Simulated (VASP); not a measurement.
# VO2: the relaxed cell at several levels, part 2 of 3

Which functional gives the lattice of VO2 as experiment finds it, and is a dearer one worth its cost? The start is a cell from a database of measured crystal structures.

VASP 6.6.1, plane waves and PAW; the level of theory is named at each step.

Still holding for the runs below: The k-mesh is coarse for a metal. Oxides and halides of V are often magnetic insulators, and a metal at this level, without U or exact exchange, may be an artefact.

So far. Step 2 (Relaxation with PBE): It ends with a largest force of 0.008 eV/Å and a pressure of -0.04 GPa. The volume lies +2.2 % from that of the database's start. The conventional cell has a = 4.589 and c = 2.844 Å. The largest moment is 1.05 μB.

### Step 3. Relaxation with LDA

This step: LDA, spin-polarised from a ferromagnetic start; plane waves and PAW (V_sv, O) (VASP 6.6.1).

LDA, the lowest rung, knows the local density alone.

Contents of INCAR:

```
SYSTEM = VO2
PREC = Accurate
ENCUT = 560
EDIFF = 1E-06
NELM = 100
ISMEAR = -1
SIGMA = 0.05
LREAL = .FALSE.
ALGO = Normal
GGA = CA
NBANDS = 37
ISPIN = 2
MAGMOM = 2 2 0 0 0 0
LASPH = .TRUE.
LMAXMIX = 4
LORBIT = 11
LWAVE = .FALSE.
LCHARG = .FALSE.
KPAR = 2
IBRION = 2
NSW = 60
ISIF = 3
EDIFFG = -0.01
```

Contents of POSCAR:

```
VO2
1.0
    4.5170000000      0.0000000000      0.0000000000
    0.0000000000      4.5170000000      0.0000000000
    0.0000000000      0.0000000000      2.8720000000
V O
2 4
Direct
    0.0000000000      0.0000000000      0.0000000000
    0.5000000000      0.5000000000      0.5000000000
    0.3000000000      0.3000000000      0.0000000000
    0.2000000000      0.8000000000      0.5000000000
    0.7000000000      0.7000000000      0.0000000000
    0.8000000000      0.2000000000      0.5000000000
```

Contents of KPOINTS:

```
Automatic mesh
0
Gamma
5 5 8
0 0 0
```

The projector-augmented-wave data sets are V_sv and O (PBE family, release 64).

Command:

```
mpirun -np 2 vasp_std
```

Output:

```text
[banner, memory and clock lines left out]
running    2 mpi-ranks, on    1 nodes
 distrk:  each k-point on    1 cores,    2 groups
 distr:  one band on    1 cores,    1 groups

 POSCAR found type information on POSCAR V O
 POSCAR found :  2 types and       6 ions
|                                                                             |
|               ----> ADVICE to this user running VASP <----                  |
|                                                                             |
|     You enforced a specific xc type in the INCAR file but a different       |
|     [... a line on the potential file left out ...]
|     I HOPE YOU KNOW WHAT YOU ARE DOING!                                     |
|                                                                             |

 LDA part: xc-table for (Slater(with rela. corr.)+CA(PZ))
 , standard interpolation
 POSCAR, INCAR and KPOINTS ok, starting setup
 FFT: planning ... GRIDC
 FFT: planning ... GRID_SOFT
 FFT: planning ... GRID
 WAVECAR not read
 entering main loop
       N       E                     dE             d eps       ncg     rms          rms(c)
DAV:   1     0.638003863536E+03    0.63800E+03   -0.28483E+04  4440   0.157E+03
DAV:   2    -0.220401409673E+02   -0.66004E+03   -0.61771E+03  4687   0.481E+02
DAV:   3    -0.725205214037E+02   -0.50480E+02   -0.49729E+02  4966   0.144E+02
DAV:   4    -0.732375004042E+02   -0.71698E+00   -0.71587E+00  4913   0.181E+01
DAV:   5    -0.732438240724E+02   -0.63237E-02   -0.63231E-02  4885   0.179E+00    0.508E+01
DAV:   6    -0.613891016711E+02    0.11855E+02   -0.55937E+01  5272   0.749E+01    0.234E+01
DAV:   7    -0.598463341167E+02    0.15428E+01   -0.33761E+01  4664   0.618E+01    0.236E+01
DAV:   8    -0.576910104972E+02    0.21553E+01   -0.32956E+00  4606   0.183E+01    0.656E+00
DAV:   9    -0.575014869269E+02    0.18952E+00   -0.39978E-01  5690   0.659E+00    0.180E+00
DAV:  10    -0.575099923732E+02   -0.85054E-02   -0.72678E-02  4725   0.219E+00    0.167E+00
DAV:  11    -0.575158100130E+02   -0.58176E-02   -0.96171E-03  5057   0.803E-01    0.495E-01
DAV:  12    -0.575137478791E+02    0.20621E-02   -0.50914E-03  5296   0.673E-01    0.157E-01
DAV:  13    -0.575136699742E+02    0.77905E-04   -0.33959E-04  4865   0.147E-01    0.106E-01
DAV:  14    -0.575136089164E+02    0.61058E-04   -0.11269E-04  4845   0.813E-02    0.431E-02
DAV:  15    -0.575136092353E+02   -0.31891E-06   -0.28502E-05  4820   0.471E-02    0.251E-02
DAV:  16    -0.575136052446E+02    0.39907E-05   -0.50195E-06  4664   0.262E-02    0.681E-03
DAV:  17    -0.575136047542E+02    0.49044E-06   -0.13695E-06  3153   0.140E-02
   1 F= -.57513605E+02 E0= -.57497652E+02  d E =-.575136E+02  mag=     1.9065
 curvature:   0.00 expect dE= 0.000E+00 dE for cont linesearch  0.000E+00
 trial: gam= 0.00000 g(F)=  0.118E-02 g(S)=  0.406E+00 ort = 0.000E+00 (trialstep = 0.100E+01)
 search vector abs. value=  0.407E+00
 bond charge predicted
       N       E                     dE             d eps       ncg     rms          rms(c)
DAV:   1    -0.613407097219E+02   -0.38271E+01   -0.10015E+02  4595   0.911E+01    0.272E+01
DAV:   2    -0.581837878283E+02    0.31569E+01   -0.89192E+00  4505   0.314E+01    0.660E+00
DAV:   3    -0.577758312439E+02    0.40796E+00   -0.23354E+00  5330   0.128E+01    0.726E+00
DAV:   4    -0.575006748678E+02    0.27516E+00   -0.76949E-01  4445   0.103E+01    0.211E+00
DAV:   5    -0.574920775684E+02    0.85973E-02   -0.62905E-02  4725   0.186E+00    0.881E-01
DAV:   6    -0.574872610417E+02    0.48165E-02   -0.65892E-03  4821   0.568E-01    0.337E-01
DAV:   7    -0.574870843322E+02    0.17671E-03   -0.27898E-03  5146   0.301E-01    0.210E-01
DAV:   8    -0.574871842490E+02   -0.99917E-04   -0.12266E-04  5035   0.100E-01    0.107E-01
DAV:   9    -0.574872005371E+02   -0.16288E-04   -0.34539E-05  5079   0.440E-02    0.612E-02
DAV:  10    -0.574872164490E+02   -0.15912E-04   -0.36388E-05  4991   0.478E-02    0.200E-02
DAV:  11    -0.574872233412E+02   -0.68922E-05   -0.56334E-06  4312   0.241E-02    0.133E-02
DAV:  12    -0.574872250731E+02   -0.17319E-05   -0.27105E-06  3415   0.129E-02    0.567E-03
DAV:  13    -0.574872255801E+02   -0.50697E-06   -0.81561E-07  2571   0.924E-03
   2 F= -.57487226E+02 E0= -.57468225E+02  d E =0.263792E-01  mag=     0.6216
[... from here on, the cycles between the ionic steps are left out ...]
   3 F= -.57610064E+02 E0= -.57590641E+02  d E =-.964589E-01  mag=     1.6517
   4 F= -.57610102E+02 E0= -.57590798E+02  d E =-.964976E-01  mag=     1.6659
   5 F= -.57633182E+02 E0= -.57613603E+02  d E =-.230793E-01  mag=     1.1616
[...]
|     The electronic self-consistency was not achieved in the given           |
   6 F= -.53316009E+02 E0= -.53305893E+02  d E =0.429409E+01  mag=    19.2568
   7 F= -.57583237E+02 E0= -.57567226E+02  d E =0.268654E-01  mag=     0.0002
   8 F= -.57631556E+02 E0= -.57615144E+02  d E =-.214539E-01  mag=     0.0000
   9 F= -.57645789E+02 E0= -.57627798E+02  d E =-.356864E-01  mag=     0.0000
  10 F= -.57647394E+02 E0= -.57628574E+02  d E =-.372913E-01  mag=     0.0000
  11 F= -.57633386E+02 E0= -.57617427E+02  d E =0.140078E-01  mag=    -0.0000
  12 F= -.57649151E+02 E0= -.57631095E+02  d E =-.175700E-02  mag=     0.0000
  13 F= -.57649148E+02 E0= -.57631132E+02  d E =-.175456E-02  mag=     0.0000
  14 F= -.57649905E+02 E0= -.57631243E+02  d E =-.756798E-03  mag=     0.0000
  15 F= -.57649915E+02 E0= -.57631330E+02  d E =-.767313E-03  mag=     0.0000
  16 F= -.57649930E+02 E0= -.57631174E+02  d E =-.141578E-04  mag=     0.0000
 trial-energy change:   -0.000014  1 .order   -0.000016   -0.000103    0.000072
 step:   0.6038(harm=  0.6038)  dis= 0.00036  next Energy=   -57.649946 (dE=-0.303E-04)
 bond charge predicted
       N       E                     dE             d eps       ncg     rms          rms(c)
DAV:   1    -0.576500607952E+02   -0.13118E-03   -0.57943E-03  4440   0.630E-01    0.136E-01
DAV:   2    -0.576499783512E+02    0.82444E-04   -0.36348E-04  4680   0.206E-01    0.462E-02
DAV:   3    -0.576499572874E+02    0.21064E-04   -0.82748E-05  5600   0.946E-02    0.441E-02
DAV:   4    -0.576499451975E+02    0.12090E-04   -0.33986E-05  4440   0.646E-02    0.118E-02
DAV:   5    -0.576499449089E+02    0.28855E-06   -0.42308E-06  4170   0.142E-02
  17 F= -.57649945E+02 E0= -.57631260E+02  d E =-.294381E-04  mag=     0.0000
 curvature:  -0.47 expect dE=-0.897E-05 dE for cont linesearch -0.150E-05
 trial: gam= 0.00000 g(F)=  0.414E-05 g(S)=  0.149E-04 ort =-0.224E-04 (trialstep = 0.941E+00)
 search vector abs. value=  0.190E-04
 reached required accuracy - stopping structural energy minimisation
```

It took 10 min on 2 MPI ranks of Intel Xeon Platinum 8488C (Sapphire Rapids), shared host; peak memory 0.46 GiB; 19 min of CPU time.

OUTCAR, selected parts (step 3):

```text
 Found     30 irreducible k-points:

   NELECT =      50.0000    total number of electrons

 E-fermi :   6.6950

 spin component 1
 k-point     1 :       0.0000    0.0000    0.0000
  band No.  band energies     occupation
    ...
     22       4.4356      1.00000
     23       4.5344      1.00000
     24       4.9483      1.00000
     25       5.9432      1.00000
     26       5.9549      1.00000
     27       6.8548      0.03930
     28       6.8602      0.03545
     29       6.8602      0.03545
     30       9.0205      0.00000
     31       9.2069      0.00000
    ...

 k-point     2 :       0.2000    0.0000    0.0000
  band No.  band energies     occupation
    ...
     22       4.1112      1.00000
     23       4.2221      1.00000
     24       4.8457      1.00000
     25       6.2010      0.99995
     26       6.3273      0.99936
     27       7.0479      0.00086
     28       7.1362      0.00015
     29       7.1959      0.00004
     30       9.0023      0.00000
     31       9.3132      0.00000
    ...

 k-point     3 :       0.4000    0.0000    0.0000
  band No.  band energies     occupation
    ...
     22       3.6788      1.00000
     23       4.0297      1.00000
     24       4.4156      1.00000
     25       6.5457      0.95191
     26       6.6421      0.74235
     27       7.4053      0.00000
     28       7.4856      0.00000
     29       7.8377      0.00000
     30       8.4900      0.00000
     31      10.1479      0.00000
    ...

 k-point     4 :       0.2000    0.2000    0.0000
  band No.  band energies     occupation
    ...
     22       3.7095      1.00000
     23       4.1350      1.00000
     24       4.7396      1.00000
     25       5.9339      1.00000
     26       6.6122      0.83961
     27       6.8668      0.03118
     28       7.4531      0.00000
     29       7.5133      0.00000
     30       8.9006      0.00000
     31       9.5197      0.00000
    ...

  Total       -0.0092551     -0.0092551     -0.0409636     -0.0000000      0.0000000      0.0000000
  in kB       -0.2649571     -0.2649571     -1.1727186     -0.0000000      0.0000000      0.0000000
  external PRESSURE =      -0.5675443 kB  Pullay stress =       0.0000000 kB

  energy-cutoff  :      560.00
  volume of cell :       55.96
      direct lattice vectors                 reciprocal lattice vectors
     4.535738993 -0.000000000  0.000000000     0.220471240  0.000000000  0.000000000
    -0.000000000  4.535738993  0.000000000     0.000000000  0.220471240  0.000000000
     0.000000000  0.000000000  2.720314770     0.000000000  0.000000000  0.367604518

 POSITION                                       TOTAL-FORCE (eV/Angst)
 -----------------------------------------------------------------------------------
      0.00000      0.00000      0.00000        -0.000000      0.000000     -0.000000
      2.26787      2.26787      1.36016        -0.000000      0.000000     -0.000000
      1.34614      1.34614      0.00000         0.003277      0.003277      0.000000
      0.92173      3.61401      1.36016        -0.003277      0.003277     -0.000000
      3.18960      3.18960      0.00000        -0.003277     -0.003277     -0.000000
      3.61401      0.92173      1.36016         0.003277     -0.003277     -0.000000
 -----------------------------------------------------------------------------------
    total drift:                                0.000000     -0.000000      0.000000

  FREE ENERGIE OF THE ION-ELECTRON SYSTEM (eV)
  ---------------------------------------------------
  free  energy   TOTEN  =       -57.6499449089 eV

  energy  without entropy=      -57.6125742087  energy(sigma->0) =      -57.63125956

 total charge
# of ion       s       p       d       tot
------------------------------------------
    1        2.309   6.393   3.041  11.743
    2        2.309   6.393   3.041  11.743
    3        1.559   3.472   0.000   5.032
    4        1.559   3.472   0.000   5.032
    5        1.559   3.472   0.000   5.032
    6        1.559   3.472   0.000   5.032
--------------------------------------------------
tot         10.854  26.676   6.082  43.612

 magnetization (x)
# of ion       s       p       d       tot
------------------------------------------
    1       -0.000  -0.000   0.000   0.000
    2       -0.000  -0.000   0.000   0.000
    3        0.000   0.000   0.000   0.000
    4        0.000   0.000   0.000   0.000
    5        0.000   0.000   0.000   0.000
    6        0.000   0.000   0.000   0.000
--------------------------------------------------
tot          0.000   0.000   0.000   0.000

[... 9 parts as in an earlier step ...]

[... 4 further parts left out ...]
```

CONTCAR:

```
VO2
   1.00000000000000
     4.5357389933481382   -0.0000000000000000    0.0000000000000000
    -0.0000000000000000    4.5357389933481382    0.0000000000000000
     0.0000000000000000    0.0000000000000000    2.7203147698543346
  V               O
     2     4
Direct
     0.0000000000000000    0.0000000000000000    0.0000000000000000
     0.5000000000000000    0.5000000000000000    0.5000000000000000
     0.2967858328212894    0.2967858328212895    0.0000000000000000
     0.2032141671787105    0.7967858328212896    0.5000000000000000
     0.7032141671787104    0.7032141671787105    0.0000000000000000
     0.7967858328212895    0.2032141671787105    0.5000000000000000
```

The moments of the start collapse, so the state is non-magnetic; other starts or orders were not tried. The PAW data sets were made with PBE, though LDA sets exist; this is a small mismatch.

The steps of the relaxation:

```tsv
step	energy less that of the first step (eV)	largest force (eV/Å)	pressure (GPa)	volume (Å³)
1	0.0000	0.0782	-10.34	58.60
2	0.0264	0.6124	16.26	53.40
3	-0.0965	0.2059	1.26	56.07
4	-0.0965	0.1992	1.00	56.12
5	-0.1196	0.1057	-0.31	56.20
6	4.1976	0.0349	35.75	56.30
7	-0.0696	0.3145	-3.04	56.42
8	-0.1180	0.1943	-2.47	56.38
9	-0.1322	0.1118	-2.08	56.34
10	-0.1338	0.0825	-1.95	56.32
11	-0.1198	0.0679	3.92	55.25
12	-0.1355	0.0470	-0.64	56.05
13	-0.1355	0.0455	-0.50	56.04
14	-0.1363	0.0039	0.28	55.91
15	-0.1363	0.0088	0.17	55.93
16	-0.1363	0.0016	-0.14	55.99
17	-0.1363	0.0046	-0.06	55.96
```

```tsv
conventional cell, symmetrised	before	after	change
a (Å)	4.517	4.536	+0.4 %
b (Å)	4.517	4.536	+0.4 %
c (Å)	2.872	2.720	-5.3 %
volume (Å³/atom)	9.77	9.33	-4.5 %
```

The atoms that moved most (Å, as changes of fractional coordinates times the final cell):

```tsv
atom	dx	dy	dz	length
O3	-0.015	-0.015	0.000	0.021
O5	0.015	0.015	0.000	0.021
O6	-0.015	0.015	0.000	0.021
O4	0.015	-0.015	0.000	0.021
```

The relaxed structure:

```cif
data_structure
_symmetry_space_group_name_H-M 'P 1'
_symmetry_Int_Tables_number 1
_cell_length_a 4.5357
_cell_length_b 4.5357
_cell_length_c 2.7203
_cell_angle_alpha 90.000
_cell_angle_beta 90.000
_cell_angle_gamma 90.000
_cell_volume 55.96
loop_
_atom_site_label
_atom_site_type_symbol
_atom_site_fract_x
_atom_site_fract_y
_atom_site_fract_z
_atom_site_occupancy
V1 V 0.00000 0.00000 0.00000 1
V2 V 0.50000 0.50000 0.50000 1
O3 O 0.29679 0.29679 0.00000 1
O4 O 0.20321 0.79679 0.50000 1
O5 O 0.70321 0.70321 0.00000 1
O6 O 0.79679 0.20321 0.50000 1
```

This step gave:

```yaml
free_energy_toten: -57.6499 eV
energy_at_zero_smearing: -57.6313 eV
fermi_energy: 6.695 eV
pressure: -0.05675 GPa
scf_cycles_over_all_ionic_steps: 245
```

The spin moment in the PAW sphere vanishes on all atoms.

It ends at 9.327 Å³/atom, -4.5 % from the start, with -0.06 GPa left. The conventional cell has a = 4.536 and c = 2.720 Å. The moments are lost on the way, which shrinks a magnet's cell; a magnetic solution may have been missed.

(Continued in part 3 of 3.)

[Lines on the potential files, build, host, timing and source positions are cut from VASP's logs without a mark.]

[Logs are printed without paths, hosts, clocks, repeated set-up lines and the standing remarks that a program may print on its own settings, such as how far it seeks lower states.]

[Hosts, paths, dates, database ids (printed as entryN), source tags and the programs' standing remarks are cut or masked in the printed files.]

[A measured line is paired with the nearest computed mode of its activity, which favours agreement.]

[In band tables of VASP the shares of atoms and orbitals are scaled to a sum of 1 inside the atoms' spheres.]
